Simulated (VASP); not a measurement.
# TaB2Mo (P1) in VASP: single point with PBEsol

Aim: the single point of TaB2Mo with PBEsol.

Everything below comes from runs of VASP 6.6.1. Logs are shortened: lines on timing, memory, paths and dates and some standing lists are left out, and cuts for length are marked.

## 1. The cell of the first run

The typed cell holds 4 atoms: a = 2.940 Å, b = 4.480 Å, c = 4.403 Å, α = 41.36°, β = 91.27°, γ = 92.15°.

## 2. Single point, PBEsol (atoms moved at random and the cell strained at random)

INCAR

```
PREC     = Accurate       # precision mode
ENCUT    = 520            # plane-wave cutoff, eV
EDIFF    = 1E-6           # SCF threshold, eV
ISMEAR   = 0              # smearing method
SIGMA    = 0.1            # smearing width, eV
LREAL    = F              # projectors in reciprocal space
LASPH    = T              # aspherical terms in the spheres
NELM     = 100            # most SCF steps
ALGO     = Normal         # electronic algorithm
ISIF     = 2              # what is computed and relaxed
LWAVE    = F              # write WAVECAR
LCHARG   = T              # write CHGCAR
GGA      = PS             # functional
LELF     = T              # ELF
LVHAR    = T            
NBANDS   = 24             # bands
```

KPOINTS

```
regular mesh
0
Gamma
  12 12 12
```

POSCAR

```
TaB2Mo
1.0
    2.9394383862     -0.0333746815     -0.0474238926
   -0.0823089044      1.6232658513      4.1750542535
   -0.0478528015     -1.5140122799      4.1339583402
Ta B Mo
1 2 1
Direct
    0.0589453027      0.1124431169      0.1779492655
    0.4754359873      0.5609157904      0.5615859300
    0.0095225987      0.4311950624      0.4327897465
    0.4560929083      0.8954460303      0.8276750579
```

Potentials or basis: VASP PAW PBE potentials, release 64 (Ta_pv, B, Mo_sv).

Launch:

```bash
$ cat potpaw_PBE.64/Ta_pv/POTCAR potpaw_PBE.64/B/POTCAR potpaw_PBE.64/Mo_sv/POTCAR > POTCAR
$ mpirun -np 1 vasp_std > vasp.out
```

OUTCAR:

```text
PREC = Accurate
   ENCUT = 520
   EDIFF = 1E-6
   ISMEAR = 0
   LREAL = F
   LASPH = T
   NELM = 100
   ISIF = 2
   GGA = PS

 ion  position               nearest neighbor table
   1  0.059  0.112  0.178-   2 2.08   2 2.16   3 2.33   2 2.33   3 2.40   3 2.41   2 2.49   4 2.50
                             4 2.67   4 2.77   4 2.86   4 2.91   4 3.17
   2  0.475  0.561  0.562-   3 1.71   3 1.93   1 2.08   1 2.16   4 2.24   4 2.33   1 2.33   1 2.49
                             4 2.50
   3  0.010  0.431  0.433-   2 1.71   2 1.93   4 2.09   4 2.19   4 2.24   1 2.33   1 2.40   1 2.41
                             4 2.41
   4  0.456  0.895  0.828-   3 2.09   3 2.19   3 2.24   2 2.24   2 2.33   3 2.41   1 2.50   2 2.50
                             1 2.67   1 2.77   1 2.86   1 2.91   1 3.17

  LATTYP: Found a triclinic cell.
 ALAT       =     4.2512561361
 B/A-ratio  =     0.6915627444
 C/A-ratio  =     1.4573716475
 COS(alpha) =     0.0042954484
 COS(beta)  =     0.5505822859
 COS(gamma) =     0.6749261693

  Lattice vectors:

 A1 = (   2.9049822833,   3.1039034497,  -0.0063279793)
 A2 = (   2.9394383862,  -0.0333746815,  -0.0474238926)
 A3 = (   0.0133966986,   4.6512904111,  -4.0928624269)

Analysis of symmetry for initial positions (statically):
=====================================================================
 Subroutine PRICEL returns:
 Original cell was already a primitive cell.

 Routine SETGRP: Setting up the symmetry group for a
 triclinic supercell.

 Subroutine GETGRP returns: Found  1 space group operations
 (whereof  1 operations were pure point group operations)
 out of a pool of  2 trial point group operations.

The static configuration has the point symmetry C_1 .

Analysis of symmetry for dynamics (positions and initial velocities):
=====================================================================
 Subroutine PRICEL returns:
 Original cell was already a primitive cell.

 Routine SETGRP: Setting up the symmetry group for a
 triclinic supercell.

 Subroutine GETGRP returns: Found  1 space group operations
 (whereof  1 operations were pure point group operations)
 out of a pool of  2 trial point group operations.

The dynamic configuration has the point symmetry C_1 .

 Subroutine INISYM returns: Found  1 space group operations
 (whereof  1 operations are pure point group operations),
 and found     1 'primitive' translations

----------------------------------------------------------------------------------------

                                     Primitive cell

  volume of cell :      38.2913

  direct lattice vectors                    reciprocal lattice vectors
     2.939438386 -0.033374682 -0.047423893     0.340327929  0.003668550  0.005283042
    -0.082308904  1.623265851  4.175054253     0.005478266  0.317284823  0.116265146
    -0.047852802 -1.514012280  4.133958340    -0.001628556 -0.320396885  0.124538568

  length of vectors
     2.940010361  4.480272849  4.402741718     0.340388702  0.337960433  0.343753794

  position of ions in fractional coordinates (direct lattice)
     0.058945303  0.112443117  0.177949265
     0.475435987  0.560915790  0.561585930
     0.009522599  0.431195062  0.432789746
     0.456092908  0.895446030  0.827675058

  ion indices of the primitive-cell ions
   primitive index   ion index
                 1           1
                 2           2
                 3           3
                 4           4

----------------------------------------------------------------------------------------

 KPOINTS: regular mesh

Automatic generation of k-mesh.
 Grid dimensions read from file:
 generate k-points for:   12   12   12

 Generating k-lattice:

  Cartesian coordinates                     Fractional coordinates (reciprocal lattice)
     0.028360661  0.000305713  0.000440253     0.083333333  0.000000000  0.000000000
     0.000456522  0.026440402  0.009688762     0.000000000  0.083333333  0.000000000
    -0.000135713 -0.026699740  0.010378214     0.000000000 -0.000000000  0.083333333

  Length of vectors
     0.028365725  0.028163369  0.028646149

  Shift w.r.t. Gamma in fractional coordinates (k-lattice)
     0.000000000  0.000000000  0.000000000

 Subroutine IBZKPT returns following result:
 ===========================================

 Found    868 irreducible k-points:

 Following reciprocal coordinates:
            Coordinates               Weight
  0.000000  0.000000  0.000000      1.000000
  0.083333  0.000000  0.000000      2.000000
  0.166667  0.000000  0.000000      2.000000
  0.250000  0.000000  0.000000      2.000000
  0.333333  0.000000  0.000000      2.000000
  0.416667  0.000000 -0.000000      2.000000
[... 16 lines left out ...]
  0.250000  0.166667  0.000000      2.000000
  0.333333  0.166667  0.000000      2.000000
 [... further k-points ...]
   k-points           NKPTS =    868   k-points in BZ     NKDIM =    868   number of bands    NBANDS=     24
   number of dos      NEDOS =    301   number of ions     NIONS =      4
   total plane-waves  NPLWV =  31104
   dimension x,y,z NGX =    24 NGY =   36 NGZ =   36
   dimension x,y,z NGXF=    48 NGYF=   72 NGZF=   72
   ions per type =               1   2   1
   NGX,Y,Z   is equivalent  to a cutoff of  13.57, 13.36, 13.59 a.u.
   NGXF,Y,Z  is equivalent  to a cutoff of  27.14, 26.72, 27.19 a.u.
 SYSTEM =  unknown system
   PREC   = accura    normal or accurate (medium, high low for compatibility)
   ISTART =      0    job   : 0-new  1-cont  2-samecut
   ICHARG =      2    charge: 1-file 2-atom 10-const
   ISPIN  =      1    spin polarized calculation?
   LNONCOLLINEAR =      F non collinear calculations
   LSORBIT =      F    spin-orbit coupling
   LASPH  =      T    aspherical Exc in radial PAW
   ENCUT  =  520.0 eV  38.22 Ry    6.18 a.u.   5.47  8.33  8.19*2*pi/ulx,y,z
   NELM   =    100;   NELMIN=  2; NELMDL= -5     # of ELM steps
   EDIFF  = 0.1E-05   stopping-criterion for ELM
   LREAL  =      F    real-space projection
   EDIFFG = 0.1E-04   stopping-criterion for IOM
   NSW    =      0    number of steps for IOM
   IBRION =     -1    ionic relax: 0-MD 1-quasi-New 2-CG
   NFREE  =      0    steps in history (QN), initial steepest desc. (CG)
   ISIF   =      2    stress and relaxation
   ISYM   =      2    0-nonsym 1-usesym 2-fastsym
   POTIM  = 0.5000    time-step for ionic-motion
   TEBEG  =    0.0;   TEEND  =   0.0 temperature during run
   PSTRESS=    0.0 pullay stress
   NELECT =      31.0000    total number of electrons
   NUPDOWN=      -1.0000    fix difference up-down
   EMIN   =  10.00;   EMAX   =-10.00  energy-range for DOS
   EFERMI =   0.00;   METHOD = LEGACY
   ISMEAR =     0;   SIGMA  =   0.10  broadening in eV -4-tet -1-fermi 0-gaus
   EFERMI_NEDOS =   21; number of points for ismear=-14 and -15
   IALGO  =     38    algorithm
   IMIX   =      4    mixing-type and parameters
     AMIX     =   0.40;   BMIX     =  1.00
     AMIX_MAG =   1.60;   BMIX_MAG =  1.00
  volume/ion in A,a.u.               =       9.57        64.60
  Fermi-wavevector in a.u.,A,eV,Ry     =   1.525792  2.883329 31.674931  2.328042
  Thomas-Fermi vector in A             =   2.633914
   LORBIT       =      0    0 simple, 1 ext, 2 COOP (PROOUT), +10 PAW based schemes
   GGA     = PS    functional components
   LHFCALC =     F    Hartree Fock is set to
   AEXX    =    0.0000 exact exchange contribution
   IVDW    =     0    specifies the selected vdW correction
   LEPSILON=     F    determine dielectric tensor
   LRPA    =     F    only Hartree local field effects (RPA)
 non-spin polarized calculation
 Gauss-broadening in eV      SIGMA  =   0.10
  energy-cutoff  :      520.00
  volume of cell :       38.29
 maximum number of plane-waves:      1050
 NGX is ok and might be reduce to    24
   NGX = 11   NGY = 17   NGZ = 17

 number of electron      31.0000000 magnetization

 Free energy of the ion-electron system (eV)
  ---------------------------------------------------
  ext. energy  EPLUGINS =         0.00000000
  ---------------------------------------------------
  free energy    TOTEN  =       -39.43831135 eV

  energy without entropy =      -39.43242434  energy(sigma->0) =      -39.43536785

 E-fermi :  11.2622     XC(G=0): -13.9522

 val. band max:       11.2611292595   @ k =  -0.2500   0.1667   0.5000
 cond. band min:      11.2644491056   @ k =  -0.2500   0.5000   0.1667
 fundamental gap:      0.0033198461
 Fermi energy:        11.2622204182

 k-point     1 :       0.0000    0.0000    0.0000
  band No.  band energies     occupation
      1     -49.7604      2.00000
      2     -24.5261      2.00000
      3     -23.9848      2.00000
      4     -23.7744      2.00000
      5     -22.8217      2.00000
      6     -22.5809      2.00000
[... 16 lines left out ...]
     23      18.7195      0.00000
     24      19.9231      0.00000

 k-point     2 :       0.0833    0.0000    0.0000
  band No.  band energies     occupation
      1     -49.7569      2.00000
      2     -24.5070      2.00000
      3     -23.9808      2.00000
      4     -23.8114      2.00000
      5     -22.8181      2.00000
      6     -22.6120      2.00000
[... 16 lines left out ...]
     23      18.6188      0.00000
     24      19.8540      0.00000

 k-point     3 :       0.1667    0.0000    0.0000
  band No.  band energies     occupation
      1     -49.7473      2.00000
      2     -24.4536      2.00000
      3     -23.9743      2.00000
      4     -23.9065      2.00000
      5     -22.8162      2.00000
      6     -22.7137      2.00000
[... 16 lines left out ...]
     23      18.7797      0.00000
     24      19.7362      0.00000

 k-point     4 :       0.2500    0.0000    0.0000
  band No.  band energies     occupation
      1     -49.7343      2.00000
      2     -24.3771      2.00000
      3     -24.0559      2.00000
      4     -23.9421      2.00000
      5     -22.9188      2.00000
      6     -22.7740      2.00000
[... 16 lines left out ...]
     23      19.3215      0.00000
     24      20.3747      0.00000

 k-point     5 :       0.3333    0.0000    0.0000
  band No.  band energies     occupation
      1     -49.7211      2.00000
      2     -24.2995      2.00000
      3     -24.1791      2.00000
      4     -23.9284      2.00000
      5     -23.0910      2.00000
      6     -22.7789      2.00000
[... 16 lines left out ...]
     23      19.4131      0.00000
     24      20.5145      0.00000

 k-point     6 :       0.4167    0.0000   -0.0000
  band No.  band energies     occupation
      1     -49.7115      2.00000
      2     -24.2961      2.00000
      3     -24.2110      2.00000
      4     -23.9174      2.00000
      5     -23.2172      2.00000
      6     -22.7986      2.00000
[... 16 lines left out ...]
     23      19.5273      0.00000
     24      19.9803      0.00000
[... 379 lines left out ...]
 k-point    21 :       0.0833    0.1667    0.0000
  band No.  band energies     occupation
      1     -49.7505      2.00000
      2     -24.4977      2.00000
      3     -24.0808      2.00000
      4     -23.8037      2.00000
      5     -22.9041      2.00000
      6     -22.5976      2.00000
[... 16 lines left out ...]
     23      19.2933      0.00000
     24      19.7643      0.00000

 k-point    22 :       0.1667    0.1667    0.0000
  band No.  band energies     occupation
      1     -49.7409      2.00000
      2     -24.4428      2.00000
      3     -24.0714      2.00000
      4     -23.9057      2.00000
      5     -22.8925      2.00000
      6     -22.7025      2.00000
[... 16 lines left out ...]
     23      19.0674      0.00000
     24      19.5854      0.00000

 k-point    23 :       0.2500    0.1667    0.0000
  band No.  band energies     occupation
      1     -49.7278      2.00000
      2     -24.3654      2.00000
      3     -24.0780      2.00000
      4     -24.0205      2.00000
      5     -22.9204      2.00000
      6     -22.8303      2.00000
[... 16 lines left out ...]
     23      18.9923      0.00000
     24      19.7024      0.00000

 k-point    24 :       0.3333    0.1667    0.0000
  band No.  band energies     occupation
      1     -49.7147      2.00000
      2     -24.2878      2.00000
      3     -24.1824      2.00000
      4     -24.0300      2.00000
      5     -23.0698      2.00000
      6     -22.8404      2.00000
[... 16 lines left out ...]
     23      18.9131      0.00000
     24      20.3243      0.00000

 [... further k-points ...]

------------------------ aborting loop because EDIFF is reached ----------------------------------------

  FORCE on cell =-STRESS in cart. coord.  units (eV):
  Direction    XX          YY          ZZ          XY          YZ          ZX
  --------------------------------------------------------------------------------------
  -------------------------------------------------------------------------------------
  Total       14.9399334     12.8464273     12.0114823     -0.4933380     -0.7097553     -0.2004772
  in kB      625.1139652    537.5178624    502.5822479    -20.6421588    -29.6974537     -8.3883304
  external PRESSURE =     555.0713585 kB  Pullay stress =       0.0000000 kB

 VOLUME and BASIS-vectors are now :
 -----------------------------------------------------------------------------
  energy-cutoff  :      520.00
  volume of cell :       38.29
      direct lattice vectors                 reciprocal lattice vectors
     2.939438386 -0.033374682 -0.047423893     0.340327929  0.003668550  0.005283042
    -0.082308904  1.623265851  4.175054253     0.005478266  0.317284823  0.116265146
    -0.047852802 -1.514012280  4.133958340    -0.001628556 -0.320396885  0.124538568

 POSITION                                       TOTAL-FORCE (eV/Angst)
 -----------------------------------------------------------------------------------
      0.15550     -0.08886      1.20230        -5.739688      2.884955      0.779887
      1.32447      0.04440      4.64088         3.225189     -0.760439     -0.587013
     -0.02821      0.04438      3.58895        -1.791181      0.718649      1.120146
      1.22735      0.18521      7.13848         4.305680     -2.843165     -1.313020
 -----------------------------------------------------------------------------------
    total drift:                               -0.000136     -0.000026      0.001043

  FREE ENERGIE OF THE ION-ELECTRON SYSTEM (eV)
  ---------------------------------------------------
  free  energy   TOTEN  =       -39.4383113507 eV

  energy  without entropy=      -39.4324243448  energy(sigma->0) =      -39.43536785
```

It took 21 min on 1 thread of AMD EPYC 7R43 (Zen 3), shared host; peak memory 0.82 GiB.

What came out:

- Free energy: -39.4383 eV
- Pressure: 55.5 GPa
- Largest force: 6.471 eV/Å
- Band gap on the k mesh: zero (an odd number of electrons leaves a band half filled)

Forces on the atoms (eV/Å):
```
Ta  -5.740  2.885  0.780
B    3.225 -0.760 -0.587
B   -1.791  0.719  1.120
Mo   4.306 -2.843 -1.313
```

Levels at points of the mesh, in eV from the Fermi level:
```
           k point  band 11  band 12  band 13  band 14  band 15  band 16  band 17  band 18  band 19  band 20
(0.00, 0.00, 0.00)    -4.86    -3.95    -3.21    -2.63    -0.82     0.70     0.78     1.94     2.66     3.67
(0.50, 0.00, 0.00)    -5.34    -4.88    -4.33    -3.76    -2.15     1.46     2.59     2.74     3.74     5.04
(0.00, 0.50, 0.00)    -4.81    -4.60    -4.30    -2.02    -1.15    -0.07     1.02     1.44     2.90     3.59
(0.50, 0.50, 0.00)    -5.64    -4.92    -4.18    -2.26    -1.77     1.76     2.76     3.75     5.11     6.18
(0.00, 0.00, 0.50)    -5.11    -4.51    -3.39    -1.98    -1.59    -0.17     0.99     1.02     2.36     3.98
(0.50, 0.00, 0.50)    -5.94    -4.84    -3.93    -2.19    -1.40     1.68     3.00     4.13     5.25     5.76
(0.00, 0.50, 0.50)    -5.29    -4.68    -3.96    -2.53    -0.24     0.91     1.49     2.00     2.82     3.74
(0.50, 0.50, 0.50)    -4.80    -4.41    -3.98    -3.18    -2.46    -0.99    -0.05     1.99     2.25     3.13
```

Caveat: the cell differs from its parent crystal (atoms moved at random and the cell strained at random); the PAW data sets were made with another functional, which shifts forces and pressure a little; spin-orbit coupling is left out, which moves the levels of the heavy elements.
